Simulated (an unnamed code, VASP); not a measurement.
# CaF2 (Fluorite) in two plane-wave programs, part 2 of 2

One calculation is typed for both programs; each brings its own data sets and cutoff. How far apart do they land?  The cell comes out of the VASP series on this material, whose earlier steps may have relaxed, scaled or displaced it; both programs get it as it stands.

VASP 6.6.1 and the unnamed code.

So far. Step 4 (Comparison): The walks stopped with -0.01 GPa left in the unnamed code and 0.00 GPa in VASP; each walk ends within a tolerance, so the volume difference is uncertain by about these residues over the bulk modulus, most in soft cells.

## (5) VASP: relaxation of cell and atoms, PBEsol with D3(BJ)

Level of this step: PBEsol with D3(BJ); plane waves and PAW (Ca_sv, F) (VASP).

The relaxed volume is the usual yardstick between codes: its relative difference is about their pressure difference at one cell divided by the bulk modulus. The cell compared in this pair holds 39.16 Å³, against 38.01 Å³ for the pair before.

INCAR

```
SYSTEM = CaF2
PREC = Accurate
ENCUT = 520
EDIFF = 1E-07
NELM = 100
ISMEAR = 0
SIGMA = 0.03
LREAL = .FALSE.
ALGO = Normal
GGA = PS
IVDW = 12
NBANDS = 18
LORBIT = 11
LWAVE = .FALSE.
LCHARG = .FALSE.
KPAR = 4
IBRION = 2
NSW = 50
ISIF = 3
EDIFFG = -0.002
```

POSCAR

```
CaF2
1.0
    0.0000000000      2.6953135396      2.6953135396
    2.6953135396      0.0000000000      2.6953135396
    2.6953135396      2.6953135396      0.0000000000
Ca F
1 2
Direct
    0.0000000000      0.0000000000      0.0000000000
    0.7500000000      0.7500000000      0.7500000000
    0.2500000000      0.2500000000      0.2500000000
```

KPOINTS

```
Automatic mesh
0
Gamma
10 10 10
0 0 0
```

Potentials, in the order of the species: Ca_sv and F (PBE family, release 64).

The run is started by

```console
> mpirun -np 4 vasp_std
```

Numbers of over 12 decimals in the logs are rounded to 6 here.

Output:

```text
[banner, memory and clock lines left out]
running    4 mpi-ranks, on    1 nodes
[...]
|                                                                             |
|               ----> ADVICE to this user running VASP <----                  |
|                                                                             |
|     You enforced a specific xc type in the INCAR file but a different       |
|     [... a line on the potential file left out ...]
|     I HOPE YOU KNOW WHAT YOU ARE DOING!                                     |
|                                                                             |

 LDA part: xc-table for (Slater+PW92), standard interpolation
 POSCAR, INCAR and KPOINTS ok, starting setup
[...]
entering main loop
       N       E                     dE             d eps       ncg     rms          rms(c)
DAV:   1     0.214158060277E+03    0.21416E+03   -0.13715E+04  1692   0.137E+03
DAV:   2    -0.837625322158E+01   -0.22253E+03   -0.21793E+03  2072   0.362E+02
DAV:   3    -0.186119272917E+02   -0.10236E+02   -0.10204E+02  1880   0.835E+01
DAV:   4    -0.189735156642E+02   -0.36159E+00   -0.36128E+00  2776   0.124E+01
[...]
DAV:  13    -0.178939598930E+02    0.26512E-06   -0.34480E-06  2234   0.145E-02    0.334E-03
DAV:  14    -0.178939595937E+02    0.29934E-06   -0.85605E-07  1894   0.785E-03    0.364E-04
DAV:  15    -0.178939595966E+02   -0.28904E-08   -0.23351E-08  1056   0.160E-03
   1 F= -.18338587E+02 E0= -.18338587E+02  d E =-.183386E+02
[...]
N       E                     dE             d eps       ncg     rms          rms(c)
DAV:   1    -0.178937556431E+02    0.20395E-03   -0.21620E-03  1952   0.442E-01    0.753E-02
DAV:   2    -0.178936680827E+02    0.87560E-04   -0.37733E-04  1856   0.151E-01    0.196E-02
DAV:   3    -0.178936590548E+02    0.90279E-05   -0.16481E-05  2388   0.470E-02    0.798E-03
DAV:   4    -0.178936580753E+02    0.97945E-06   -0.89996E-06  2638   0.220E-02    0.278E-03
DAV:   5    -0.178936581029E+02   -0.27514E-07   -0.12182E-07  1618   0.333E-03
   2 F= -.18338590E+02 E0= -.18338590E+02  d E =-.274870E-05
 trial-energy change:   -0.000003  1 .order   -0.000005   -0.000009   -0.000001
 step:   1.0864(harm=  1.0864)  dis= 0.00000  next Energy=   -18.338592 (dE=-0.492E-05)
 reached required accuracy - stopping structural energy minimisation
```

From OUTCAR (step 5):

```text
 Edisp (eV)   -0.44463

 Edisp (eV)   -0.44493

  Total      -0.00109    -0.00109    -0.00109     0.00000    -0.00000    -0.00000
  in kB      -0.04462    -0.04462    -0.04462     0.00000    -0.00000    -0.00000
  external pressure =       -0.04 kB  Pullay stress =        0.00 kB

 POSITION                                       TOTAL-FORCE (eV/Angst)
 -----------------------------------------------------------------------------------
      0.00000      2.69472      2.69472         0.000000      0.000000      0.000000
      4.04208      4.04208      4.04208         0.000000      0.000000      0.000000
      1.34736      1.34736      1.34736        -0.000000     -0.000000     -0.000000
 -----------------------------------------------------------------------------------
    total drift:                               -0.000000     -0.000000      0.000000

  FREE ENERGIE OF THE ION-ELECTRON SYSTEM (eV)
  ---------------------------------------------------
  free  energy   TOTEN  =       -18.3385901449 eV

  energy  without entropy=      -18.3385901449  energy(sigma->0) =      -18.33859014

[... 2 parts as in an earlier step ...]

[... 2 further parts left out ...]
[key lines of the parts left out:]
E-fermi :  -0.6215
```

## (6) the unnamed code: relaxation of cell and atoms, PBEsol with D3(BJ)

The same cell, functional, mesh and smearing now go to the unnamed code, which takes its cutoff from its data sets.

The cell comes out of the VASP series on this material, whose earlier steps may have relaxed, scaled or displaced it; both programs get it as it stands.

input.yaml

```yaml
crystal:
  lattice:
    - [0.0, 2.6953135396, 2.6953135396]
    - [2.6953135396, 0.0, 2.6953135396]
    - [2.6953135396, 2.6953135396, 0.0]
  atoms:
    - { symbol: Ca, position: [0.0, 0.0, 0.0] }
    - { symbol: F, position: [0.75, 0.75, 0.75] }
    - { symbol: F, position: [0.25, 0.25, 0.25] }
hamiltonian:
  xc: pbesol
  pseudopotentials: { kind: paw }
  dispersion: d3bj
kpoints:
  mp_grid: { grid: [10, 10, 10] }
scf:
  occupations: { method: gaussian, width: 0.03 }
relax:
  f_tol: 0.01
  max_steps: 60
  cell: { stress_tol: 0.05 }
output:
  forces: true
  stress: true
```

The run is started by

```console
> dft run input.yaml --threads 4 --pin off --max-ram 9216MiB --backend cpu --events-out ev --progress --plain --runs-dir out
```

Output:

```text
[...]
Crystal: 3 atoms, lattice volume = 39.161 Å³
Basis set: ecut = 420 eV, 749 PW (Γ), exchange–correlation on 54×54×54 points (8 copies of the dense FFT grid, shifted against one another)
Bands: 16, of which v1, the nominal top of the filled ones, is band 12 counted from 1 (11 counted from 0)
Symmetry: 48 space group operations
[...]
k-points: 47 of 1000
[...]
-0.000000      -0.000000      -0.033404
  P = ⅓ Tr σ = -0.0334 GPa (-0.334 kbar)
--- Relaxed structure (3 steps of the walk, 3 accepted, 1 SCFs on fresh bases) ---
[...]
cell:  # Å, volume = 39.0052 Å³
    - [0, 2.691727, 2.691727]
    - [2.691727, 0, 2.691727]
    - [2.691727, 2.691727, 0]
  atoms:
    - { symbol: Ca, position: [0, 0, 0] }
    - { symbol: F, position: [0.750000, 0.750000, 0.750000] }
    - { symbol: F, position: [0.25, 0.25, 0.25] }
[key lines of the parts left out:]
SCF converged after 5 iterations
Free energy (F): -3401.329352 eV
Fermi energy:    7.323476 eV
```

Elapsed: 0.93 s, on 4 threads of AMD EPYC 9B45 (Zen 5), shared host; peak memory 0.38 GiB; 2.6 s of CPU time.

## (7) Differences

What differs besides the data sets and the points named for the pairs above, as far as they apply: the unnamed code makes its cores anew for this functional, VASP keeps those of its PBE data sets; VASP leaves aspherical gradient terms in its spheres out (LASPH is not set), the unnamed code keeps them. Total energies have different zeros and are not compared.

Compared:

```
                                         quantity  unnamed  VASP  difference
                                      volume (Å³)   39.01  39.14     -0.33 %
edge a after relaxation, in the typed setting (Å)   3.807  3.811     -0.11 %
```

The walks stopped with -0.03 GPa left in the unnamed code and 0.00 GPa in VASP; each walk ends within a tolerance, so the volume difference is uncertain by about these residues over the bulk modulus, most in soft cells.

## (8) Results

```
difference in volume (relaxation of cell and atoms, LDA)                : -0.59 %
difference in volume (relaxation of cell and atoms, PBEsol with D3(BJ)) : -0.33 %
```

**Reading.** The difference in volume is -0.59 % (relaxation of cell and atoms, LDA), within the 1.2 % picked in this series as the mark of a large difference, as far as the stopping tolerances let one tell. Differences of this kind measure data sets and numerical settings, not the functional's error against experiment.

[Lines on the potential files, build, host, timing and source positions are cut from VASP's logs without a mark.]

[Logs are printed without paths, hosts, clocks, repeated set-up lines and the standing remarks that a program may print on its own settings, such as how far it seeks lower states.]

[Hosts, paths, dates, database ids (printed as entryN), source tags and the programs' standing remarks are cut or masked in the printed files.]
